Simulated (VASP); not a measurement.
# A VASP study of LiCaCl3 (LDA): structure first, properties next

Wanted: the relaxed cell of LiCaCl3 and its properties. The steps: rough relaxation of the start cell, full relaxation (LDA), density, ELF and potential (LDA), band structure (LDA), density of states (LDA), field gradients at the nuclei (LDA), response to an electric field (LDA) and zone-centre phonons (LDA). The cell is invented: it takes the structure of a Materials Project entry for KCaCl3 (space group 221 there), with some of its atoms replaced by other elements, volume scaled by an estimate. It may not be a known or stable phase.

Program: VASP 6.6.1. Level of theory: LDA; plane waves and PAW (Ca_sv, Cl, Li_sv); invented cell. Results are calculated unless marked as measured.

Report form: the programs' logs are mostly left out.

## 1. Starting point

Before any relaxation, the start is as follows. The structure is cubic, space group Pm-3m (No. 221). The conventional cell has a = 5.070 Å, b = 5.070 Å, c = 5.070 Å, α = 90.00°, β = 90.00°, γ = 90.00°. Nearest to Ca lie 6 Cl at 2.54 Å. Cl has 2 Ca at 2.54 Å nearest. Nearest to Li lie 12 Cl at 3.59 Å. It derives from KCaCl3. it takes the structure of a Materials Project entry for KCaCl3 (space group 221 there), with some of its atoms replaced by other elements, volume scaled by an estimate. Farther neighbours and most contacts between anions are not listed.

## 2. Rough relaxation of the start cell

The start is only an estimate, so a cheap relaxation brings it near a minimum before any careful run. LDA, the lowest rung, knows the local density alone.

File INCAR:

```
SYSTEM = LiCaCl3
PREC = Normal
ENCUT = 650
EDIFF = 1E-05
NELM = 60
ISMEAR = 0
SIGMA = 0.05
LREAL = .FALSE.
ALGO = Fast
GGA = CA
NBANDS = 23
LORBIT = 11
LWAVE = .FALSE.
LCHARG = .FALSE.
KPAR = 2
IBRION = 2
NSW = 40
ISIF = 3
EDIFFG = -0.04
```

File POSCAR:

```
LiCaCl3
1.0
    5.0704090000      0.0000000000      0.0000000000
    0.0000000000      5.0704090000      0.0000000000
    0.0000000000      0.0000000000      5.0704090000
Ca Cl Li
1 3 1
Direct
    0.5000000000      0.5000000000      0.5000000000
    0.0000000000      0.5000000000      0.5000000000
    0.5000000000      0.0000000000      0.5000000000
    0.5000000000      0.5000000000      0.0000000000
    0.0000000000      0.0000000000      0.0000000000
```

File KPOINTS:

```
Automatic mesh
0
Gamma
3 3 3
0 0 0
```

Potentials, in the order of the species: Ca_sv, Cl and Li_sv (LDA family, release 64).

Run with:

```sh
$ mpirun -np 2 vasp_std
```

It took 32 s on 2 MPI ranks of AMD EPYC 7R43, shared host; peak memory 0.28 GiB; 62 s of CPU time.

The gap is read on the k-mesh alone, so it is an upper bound where the band edges lie off the mesh. This relaxation is a rough one on cheap settings, only to bring the start near its minimum. The run keeps the 48 symmetry operations of its start, so it cannot find a distortion of lower symmetry.

Relaxation path:

```csv
step,energy less that of the first step (eV),largest force (eV/Å),pressure (GPa),volume (Å³)
1,0.0000,0.0000,2.59,130.36
2,-0.0717,0.0000,0.28,138.46
3,-0.0733,0.0000,0.11,139.55
```

```csv
"conventional cell, symmetrised",before,after,change
a (Å),5.070,5.187,+2.3 %
b (Å),5.070,5.187,+2.3 %
c (Å),5.070,5.187,+2.3 %
volume (Å³/atom),26.07,27.91,+7.1 %
```

The relaxed structure:

```xyz
5
Lattice="5.1870 0.0000 0.0000 0.0000 5.1870 0.0000 0.0000 0.0000 5.1870" Properties=species:S:1:pos:R:3 pbc="T T T"
Ca    2.5935    2.5935    2.5935
Cl    0.0000    2.5935    2.5935
Cl    2.5935    0.0000    2.5935
Cl    2.5935    2.5935    0.0000
Li    0.0000    0.0000    0.0000
```

A gap read on the k-mesh alone can miss the band edges.

Numbers from this step:

| Item | Value |
| --- | --- |
| electrons | 34 |
| bands | 23 |
| irreducible k-points | 4 |
| symmetry operations | 48 |
| free energy (TOTEN) | -20.40 eV |
| Fermi energy | -0.7027 eV |
| pressure | 0.1130 GPa |
| metallic | no |
| valence top at k | 0.3333, 0.3333, 0.3333 |
| conduction bottom at k | 0, 0, 0 |
| least direct gap at k | 0, 0, 0 |
| SCF cycles over all ionic steps | 62 |
| gap on the k-mesh | 3.770 eV |
| least direct gap on the k-mesh | 3.908 eV |

It ends with forces that vanish by symmetry and a pressure of 0.11 GPa.

## 3. Full relaxation (LDA)

Properties are meant for the cell that this level of theory prefers, so cell and atoms are relaxed first (ISIF = 3) until forces and stress are small; EDIFFG sets the threshold.

File INCAR:

```
SYSTEM = LiCaCl3
PREC = Accurate
ENCUT = 650
EDIFF = 1E-06
NELM = 100
ISMEAR = 0
SIGMA = 0.05
LREAL = .FALSE.
ALGO = Normal
GGA = CA
NBANDS = 23
LORBIT = 11
LWAVE = .FALSE.
LCHARG = .FALSE.
KPAR = 2
IBRION = 2
NSW = 60
ISIF = 3
EDIFFG = -0.01
```

POSCAR: that of step 2 with these lines changed.

```diff
@@ -2,5 +2,5 @@
 1.0
-    5.0704090000      0.0000000000      0.0000000000
-    0.0000000000      5.0704090000      0.0000000000
-    0.0000000000      0.0000000000      5.0704090000
+    5.1869592828      0.0000000000      0.0000000000
+    0.0000000000      5.1869592828      0.0000000000
+    0.0000000000      0.0000000000      5.1869592828
 Ca Cl Li
```

File KPOINTS:

```
Automatic mesh
0
Gamma
5 5 5
0 0 0
```

Run with:

```sh
$ mpirun -np 2 vasp_std
```

Elapsed: 58 s, on 2 MPI ranks; peak memory 0.5 GiB; 1.9 min of CPU time.

Little changed from the start: no atom moved by 0.005 Å and no cell edge by 0.1 %.

This step gave:

```
irreducible k-points            : 10
free energy (TOTEN)             : -20.41 eV
Fermi energy                    : -0.6556 eV
pressure                        : 0.02097 GPa
valence top at k                : 0.4, 0.4, 0.4
SCF cycles over all ionic steps : 19
gap on the k-mesh               : 3.662 eV
least direct gap on the k-mesh  : 3.907 eV
```

It ends with forces that vanish by symmetry and a pressure of 0.02 GPa.

## 4. Density, ELF and potential (LDA)

The relaxed cell gets a fresh self-consistent run, on a basis set for its own volume, to fix the density and to check the remaining stress.

INCAR: that of step 3 with these lines changed.

```diff
@@ -13,7 +13,5 @@
 LWAVE = .FALSE.
-LCHARG = .FALSE.
-KPAR = 2
-IBRION = 2
-NSW = 60
-ISIF = 3
-EDIFFG = -0.01
+LCHARG = .TRUE.
+ISIF = 2
+LELF = .TRUE.
+LVHAR = .TRUE.
```

POSCAR: that of step 3 with these lines changed.

```diff
@@ -2,5 +2,5 @@
 1.0
-    5.1869592828      0.0000000000      0.0000000000
-    0.0000000000      5.1869592828      0.0000000000
-    0.0000000000      0.0000000000      5.1869592828
+    5.1905172462      0.0000000000      0.0000000000
+    0.0000000000      5.1905172462      0.0000000000
+    0.0000000000      0.0000000000      5.1905172462
 Ca Cl Li
```

KPOINTS is that of step 3.

Run with:

```sh
$ mpirun -np 2 vasp_std
```

Run time: 47 s. Hardware: 2 MPI ranks; peak memory 0.34 GiB.

This step gave:

```yaml
scf_cycles: 13
bands: 24
fermi_energy: -0.6306 eV
pressure: 0.01805 GPa
```

Valence electrons inside each PAW sphere by angular momentum. Sphere charges, by row:

```csv
atom,s (e),p (e),d (e),tot (e)
Ca1,2.04,5.871,0.301,8.212
Cl2,1.589,3.557,0,5.145
Cl3,1.589,3.557,0,5.145
Cl4,1.589,3.557,0,5.145
Li5,1.984,0.005,0,1.989
```

Valence density in the ac plane at fractional y = 0.500, with atoms of Ca and Cl within 0.2 Å of it. It is the smooth field of the valence electrons, not physical close to the nuclei.

Ten steps, logarithmic in the rise over the least value, from '_' (0.0 e/Å³) to '@' (6.3 e/Å³), each cell a mean:
```
______::==******##++--..____
______..--++******==::..____
........::--====--::........
==--::....::------....::----
****==::::==**##**--::--++**
**##++--==##@@@@%%++--==****
--##**====##@@@@%%**--++****
##**++----**%%%%##==::==**##
++==--::..--++++==::..::==++
::::......::------::....::::
______..::==++++++--::..____
______..==**####**++--..____
______::==****--##**--..____
```
Columns run along a (5.2 Å), rows up along c (5.2 Å). Atoms in or near the plane, at fractional coordinates: Ca at (0.50, 0.50), Cl at (0.00, 0.50), Cl at (0.50, 0.00).

ELF in the ac plane at fractional y = 0.500, with atoms of Ca and Cl within 0.2 Å of it. It is the smooth field of the valence electrons, not physical close to the nuclei.

Ten even steps from '0' (0.01) to '9' (0.87), each cell a mean:
```
00169986998300
00037999995100
53102577641024
98510011100378
99830478621699
69942776852798
48953865762896
99941688841799
99720145300589
76201223210147
21015899973002
00048999997200
00269964898400
```
Columns run along a (5.2 Å), rows up along c (5.2 Å). Atoms in or near the plane, at fractional coordinates: Ca at (0.50, 0.50), Cl at (0.00, 0.50), Cl at (0.50, 0.00).

Electrostatic potential energy in the ac plane at fractional y = 0.500, with atoms of Ca and Cl within 0.2 Å of it. With pseudopotentials it is smooth inside the atoms' cores, unlike the true potential.

Ten even steps from '0' (-83 eV) to '9' (7 eV), each cell a mean:
```
99999600289999
99999865799999
99999999999999
99999988999999
57999877789986
02898765689950
01798755679840
25898766789973
89999888899998
99999999999999
99999988999999
99999732589999
99999400179999
```
Columns run along a (5.2 Å; values clipped at the 3rd and 97th percentile), rows up along c (5.2 Å). Atoms in or near the plane, at fractional coordinates: Ca at (0.50, 0.50), Cl at (0.00, 0.50), Cl at (0.50, 0.00).

In this run the pressure is 0.02 GPa, small enough to go on.

## 5. Band structure (LDA)

Levels along the symmetry lines show where the bands peak and cross; KPOINTS_OPT computes them in the converged potential.

File INCAR:

```
SYSTEM = LiCaCl3
PREC = Accurate
ENCUT = 650
EDIFF = 1E-06
NELM = 100
ISMEAR = 0
SIGMA = 0.05
LREAL = .FALSE.
ALGO = Normal
GGA = CA
NBANDS = 32
LORBIT = 11
LWAVE = .FALSE.
LCHARG = .FALSE.
KPAR = 2
```

POSCAR is that of step 4.

KPOINTS is that of step 4.

File KPOINTS_OPT:

```
Line mode
16
Line-mode
Reciprocal
  0.00000000   0.00000000   0.00000000 GAMMA
  0.00000000   0.50000000   0.00000000 X

  0.00000000   0.50000000   0.00000000 X
  0.50000000   0.50000000   0.00000000 M

  0.50000000   0.50000000   0.00000000 M
  0.00000000   0.00000000   0.00000000 GAMMA

  0.00000000   0.00000000   0.00000000 GAMMA
  0.50000000   0.50000000   0.50000000 R

  0.50000000   0.50000000   0.50000000 R
  0.00000000   0.50000000   0.00000000 X

  0.50000000   0.50000000   0.00000000 M
  0.50000000   0.50000000   0.50000000 R
```

Run with:

```sh
$ mpirun -np 2 vasp_std
```

Wall time 5.1 min (2 MPI ranks); peak memory 0.56 GiB.

Numbers from this step:

| Quantity | Value |
| --- | --- |
| bands | 32 |
| Fermi energy | -0.6968 eV |
| pressure | 0.02061 GPa |
| least gap on mesh and path | 3.594 eV |
| least direct gap on mesh and path | 3.907 eV |
| valence top at k | 0.5, 0.5, 0.5 |

Electronic bands along the path, in eV, zero at the valence-band top; v1 is the highest filled band, c1 the lowest empty one:

```csv
point,v4,v3,v2,v1,c1,c2,c3,c4
Γ,-0.64,-0.31,-0.31,-0.31,3.59,5.49,5.49,5.49
0.47 of the way,-0.79,-0.71,-0.38,-0.38,4.10,5.54,5.97,5.97
X,-1.11,-0.80,-0.40,-0.40,5.31,5.41,5.61,6.58
0.47 of the way,-1.09,-0.75,-0.62,-0.33,5.42,5.87,6.11,6.60
M,-1.10,-1.06,-1.06,-0.01,5.63,6.54,6.54,6.68
0.47 of the way,-0.88,-0.79,-0.60,-0.36,4.73,6.08,6.24,6.37
Γ,-0.64,-0.31,-0.31,-0.31,3.59,5.49,5.49,5.49
0.47 of the way,-1.26,-0.43,-0.43,-0.37,4.80,5.93,6.47,6.47
R,-1.62,0.00,0.00,0.00,4.56,7.64,7.64,7.64
0.47 of the way,-1.40,-0.36,-0.35,-0.20,5.16,6.21,6.39,6.95
X,-1.11,-0.80,-0.40,-0.40,5.31,5.41,5.61,6.58
jump to M,-1.10,-1.06,-1.06,-0.01,5.63,6.54,6.54,6.68
0.53 of the way,-1.46,-0.27,-0.27,0.00,4.91,6.78,6.78,7.36
R,-1.62,0.00,0.00,0.00,4.56,7.64,7.64,7.64
```

Of the projections kept (Ca, Cl, Li), the largest for each band there; the rest of the weight can lie on other orbitals:

```csv
point,v4,v3,v2,v1,c1,c2,c3,c4
Γ,Cl 1.00,Cl 0.98,Cl 0.98,Cl 0.98,Cl 0.54,Ca 1.00,Ca 1.00,Ca 1.00
X,Cl 0.97,Cl 1.00,Cl 0.99,Cl 0.99,Cl 0.68,Cl 0.50,Ca 1.00,Ca 0.73
M,Cl 0.99,Cl 0.97,Cl 0.97,Cl 1.00,Cl 0.54,Cl 0.62,Cl 0.62,Li 1.00
Γ,Cl 1.00,Cl 0.98,Cl 0.98,Cl 0.98,Cl 0.54,Ca 1.00,Ca 1.00,Ca 1.00
R,Cl 0.86,Cl 1.00,Cl 1.00,Cl 1.00,Li 1.00,Li 0.43,Li 0.43,Li 0.43
X,Cl 0.97,Cl 1.00,Cl 0.99,Cl 0.99,Cl 0.68,Cl 0.50,Ca 1.00,Ca 0.73
```

The path lowers the gap by 0.07 eV against the mesh alone, so a band edge lies off the mesh.

On this path the gap is indirect, 3.59 eV, with the valence top at R and the conduction bottom at Γ. The least direct gap is 3.91 eV.

## 6. Density of states (LDA)

A density of states needs more k-points than a total energy; ISMEAR = -5 takes tetrahedra, and LORBIT projects the states on the PAW spheres. The mesh is finer than in the run before.

INCAR: that of step 5 with these lines changed.

```diff
@@ -5,3 +5,3 @@
 NELM = 100
-ISMEAR = 0
+ISMEAR = -5
 SIGMA = 0.05
@@ -15 +15,2 @@
 KPAR = 2
+NEDOS = 2001
```

POSCAR is that of step 5.

File KPOINTS:

```
Automatic mesh
0
Gamma
7 7 7
0 0 0
```

Run with:

```sh
$ mpirun -np 2 vasp_std
```

Wall time 90 s (2 MPI ranks); peak memory 0.58 GiB.

Numbers from this step:

```yaml
irreducible_k_points: 20
fermi_energy: -0.8782 eV
pressure: 0.01852 GPa
valence_top_at_k: 0.4286, 0.4286, 0.4286
gap_on_the_k_mesh: 3.629 eV
```

The density of states has structure finer than the step of the table below, so its rows give means over 1 eV, whole bins alone (the curve runs from -12.0 to 7.44 eV). Peaks (eV: height): total -1.6: 17.5, -1.0: 7.80, -0.4: 12.7, 6.6: 7.81; Cl p -1.6: 9.79, -1.0: 4.61, -0.4: 8.47; Ca d -1.6: 0.598, 6.6: 2.10, 7.3: 3.61; Li p 6.6: 0.318; Li s 5.2: 0.239, 6.0: 0.035.

States under -12.0 eV and over 7.4 eV are left out. Density of states against energy, zero at the valence-band top; means over each step; values in states/eV/cell:

```csv
energy (eV),total,Cl p,Ca d,Li p,Li s,Ca p
-4,0,0,0,0,0,0
-3,0.350,0.183,0.00292,0,4.6e-6,0.00217
-2,6.79,3.67,0.165,0.00246,0.00305,0.0830
-1,6.94,4.20,0.106,0.00201,0.00116,0.0443
0,3.90,2.61,0.0124,5.0e-4,2.4e-5,0.0103
1,0,0,0,0,0,0
2,0,0,0,0,0,0
3,0,0,0,0,0,0
4,0.246,0.0126,9.7e-4,0.00157,0.0136,0
5,1.71,0.140,0.0103,0.0114,0.122,1.3e-4
6,3.86,0.180,1.11,0.108,0.0191,0.00407
```

The gap on this mesh is 3.63 eV. In the top eV of the valence band the largest shares in the PAW spheres are Cl p 65 %. The rest lies in smaller channels or between the spheres.

## 7. Field gradients at the nuclei (LDA)

Field gradients probe how far the charge around each nucleus departs from cubic symmetry; LASPH keeps the non-spherical terms inside the spheres.

File INCAR:

```
SYSTEM = LiCaCl3
PREC = Accurate
ENCUT = 650
EDIFF = 1E-07
NELM = 100
ISMEAR = 0
SIGMA = 0.05
LREAL = .FALSE.
ALGO = Normal
GGA = CA
NBANDS = 23
LORBIT = 11
LWAVE = .FALSE.
LCHARG = .FALSE.
KPAR = 2
LEFG = .TRUE.
LASPH = .TRUE.
```

POSCAR is that of step 6.

File KPOINTS:

```
Automatic mesh
0
Gamma
4 4 4
0 0 0
```

Run with:

```sh
$ mpirun -np 2 vasp_std
```

Run time: 46 s. Hardware: 2 MPI ranks; peak memory 0.48 GiB.

Numbers from this step:

```
SCF cycles           : 15
bands                : 23
irreducible k-points : 10
Fermi energy         : -0.4992 eV
pressure             : 0.01850 GPa
valence top at k     : 0.5, 0.5, 0.5
gap on the k-mesh    : 3.594 eV
```

Electric field gradients, by row:

```csv
atom,Vxx (V/Å²),Vyy (V/Å²),Vzz (V/Å²),asymmetry
Ca1,0,0,0,-
Cl2,-4.937,-4.937,9.875,0
Cl3,-4.937,-4.937,9.875,0
Cl4,-4.937,-4.937,9.875,0
Li5,0,0,0,-
```

The largest gradient, 9.88 V/Å², sits on Cl2 and like sites; times the quadrupole moment of a nucleus that has one, it gives the coupling that NMR and NQR see.

## 8. Response to an electric field (LDA)

The response to a static field gives the electronic dielectric tensor and the Born charges. It needs tightly converged orbitals, hence the small EDIFF.

File INCAR:

```
SYSTEM = LiCaCl3
PREC = Accurate
ENCUT = 650
EDIFF = 1E-08
NELM = 100
ISMEAR = 0
SIGMA = 0.01
LREAL = .FALSE.
ALGO = Normal
GGA = CA
NBANDS = 23
LORBIT = 11
LWAVE = .FALSE.
LCHARG = .FALSE.
KPAR = 2
LEPSILON = .TRUE.
```

POSCAR is that of step 7.

File KPOINTS:

```
Automatic mesh
0
Gamma
5 5 5
0 0 0
```

Run with:

```sh
$ mpirun -np 2 vasp_std
```

It took 20 min on 2 MPI ranks; peak memory 0.92 GiB; 40 min of CPU time.

Energies printed during the response cycles are not total energies of the cell.

Numbers from this step:

* Fermi energy: -0.8436 eV
* pressure: 0.01594 GPa
* valence top at k: 0.4, 0.4, 0.4
* gap on the k-mesh: 3.662 eV

Electronic dielectric tensor with local fields:

```
2.74 0.00 0.00
0.00 2.74 0.00
0.00 0.00 2.74
```

Born effective charge (e), principal values of the symmetric part by kind of site:

```csv
atom,atoms with these values,low,middle,high,mean
Ca1,1,2.38,2.38,2.38,2.38
Cl2,3,-1.98,-0.88,-0.88,-1.25
Li5,1,1.36,1.36,1.36,1.36
```

In full for Cl2:

```
-1.98  0.00  0.00
 0.00 -0.88  0.00
 0.00  0.00 -0.88
```

The Born charges sum to zero; the printed set may have that rule imposed, so this is no test. The Born charge of Cl depends strongly on direction, from -1.98 to -0.88 e, beside a nominal -1.

## 9. Zone-centre phonons (LDA)

Zone-centre modes test whether the atoms sit at a minimum within this cell. IBRION = 8 takes the force constants from linear response, which needs tightly converged orbitals.

INCAR: that of step 8 with these lines changed.

```diff
@@ -6,3 +6,3 @@
 ISMEAR = 0
-SIGMA = 0.01
+SIGMA = 0.05
 LREAL = .FALSE.
@@ -15,2 +15,4 @@
 KPAR = 2
+IBRION = 8
 LEPSILON = .TRUE.
+ISIF = 2
```

POSCAR is that of step 8.

KPOINTS is that of step 8.

Run with:

```sh
$ mpirun -np 2 vasp_std
```

Run time: 29 min. Hardware: 2 MPI ranks; peak memory 1.4 GiB.

With imaginary modes the cell is no minimum, so the ionic parts of its dielectric, piezoelectric and elastic tensors have no meaning.

Numbers from this step:

```yaml
pressure_of_the_cell: 0.01594 GPa
largest_force_of_the_cell: 0 eV/Å
fermi_energy: -0.648 eV
```

Electronic dielectric tensor with local fields:

```
2.74 0.00 0.00
0.00 2.74 0.00
0.00 0.00 2.74
```

Ionic part of the static dielectric tensor:

```
1.48 0.00 0.00
0.00 1.48 0.00
0.00 0.00 1.48
```

Born effective charge (e), principal values of the symmetric part by kind of site:

```csv
atom,atoms with these values,low,middle,high,mean
Ca1,1,2.38,2.38,2.38,2.38
Cl2,3,-1.97,-0.88,-0.88,-1.25
Li5,1,1.35,1.35,1.35,1.35
```

In full for Cl2:

```
-1.97  0.00  0.00
 0.00 -0.88  0.00
 0.00  0.00 -0.88
```

Infrared lines, with heights relative to the strongest:

```csv
position (cm⁻¹),lines merged,"squared mode dipole, relative"
102,3,2.7
328,3,100
```

Transverse limit, no LO-TO splitting. The modes at Γ (shares of kinetic energy by element, %) (negative means imaginary):

```csv
mode,frequency (cm⁻¹),symmetry,IR,Ca %,Cl %,Li %
1,-179.2,T1u,0.32,0,12,88
2,-179.2,T1u,0.32,0,12,88
3,-179.2,T1u,0.32,0,12,88
4,-50.7,T2u,0,0,100,0
5,-50.7,T2u,0,0,100,0
6,-50.7,T2u,0,0,100,0
7,1.5,acoustic,2.5e-5,26,69,5
8,1.5,acoustic,2.5e-5,26,69,5
9,1.5,acoustic,2.5e-5,26,69,5
10,102.0,T1u,0.0063,35,58,7
11,102.0,T1u,0.0063,35,58,7
12,102.0,T1u,0.0063,35,58,7
13,328.0,T1u,0.23,40,60,0
14,328.0,T1u,0.23,40,60,0
15,328.0,T1u,0.23,40,60,0
```

Displacements in mode 2 (-179.2 cm⁻¹), the largest set to 1:
```
Ca1 -0.01  0.02  0.00
Cl2  0.00 -0.12  0.00
Cl3  0.03  0.01  0.00
Cl4  0.03 -0.12  0.00
Li5 -0.30  1.00  0.00
```

Displacements in mode 13 (328.0 cm⁻¹), the largest set to 1:
```
Ca1  0.00  0.00  0.76
Cl2  0.00  0.00  0.07
Cl3  0.00  0.00  0.07
Cl4  0.00  0.00 -1.00
Li5  0.00  0.00  0.03
```

The Born charges sum to zero; the printed set may have that rule imposed, so this is no test. By the characters of their eigenvectors the optical modes sort into (cm⁻¹) infrared active: T1u 179i, T1u 102, T1u 328; silent: T2u 51i.

## 10. Summary of results

```yaml
relaxed_volume: 27.97 Å³/atom
relaxed_conventional_cell_a_b_c: 5.191, 5.191, 5.191 Å
space_group_after_relaxing_within_0p02_a: Pm-3m (No. 221)
band_gap: 3.59 eV, indirect (least direct gap of that run 3.91 eV)
gap_among_the_points_of_the_dos_mesh_alone_an_upper_bound: 3.63 eV
largest_field_gradient_vzz: 9.88 V/Å² on Cl2
electronic_dielectric_constant_mean: 2.74
highest_zone_centre_mode: 328 cm⁻¹
imaginary_zone_centre_modes: 6, down to 179i cm⁻¹
```

What this shows: With LDA, LiCaCl3 relaxes to 27.97 Å³/atom in space group Pm-3m (held by the symmetry of the run) and has an indirect gap of 3.59 eV. Zone-centre phonons (LDA): The ionic part of the static dielectric tensor is isotropic, 1.48. Zone-centre phonons (LDA): Mean Born effective charge: Ca1 2.38, Cl2 -1.25, Li5 1.35 e. Zone-centre phonons (LDA): The strongest infrared line lies at 328 cm⁻¹. Zone-centre phonons (LDA): The highest mode in this list at Γ, 328.0 cm⁻¹, has its largest share on Cl (60 % of the kinetic energy). 6 modes are imaginary, down to 179.2i cm⁻¹: the energy falls along them. Semilocal functionals usually underestimate gaps. Imaginary modes at Γ mean that the cell would distort to a lower symmetry. No search among competing phases was made. All values are for a static lattice at zero temperature.

[Lines on the potential files, build, host, timing and source positions are cut from VASP's logs without a mark.]

[Logs are printed without paths, hosts, clocks, repeated set-up lines and the standing remarks that a program may print on its own settings, such as how far it seeks lower states.]

[Hosts, paths, dates, database ids (printed as entryN), source tags and the programs' standing remarks are cut or masked in the printed files.]

[A measured line is paired with the nearest computed mode of its activity, which favours agreement.]

[In band tables of VASP the shares of atoms and orbitals are scaled to a sum of 1 inside the atoms' spheres.]
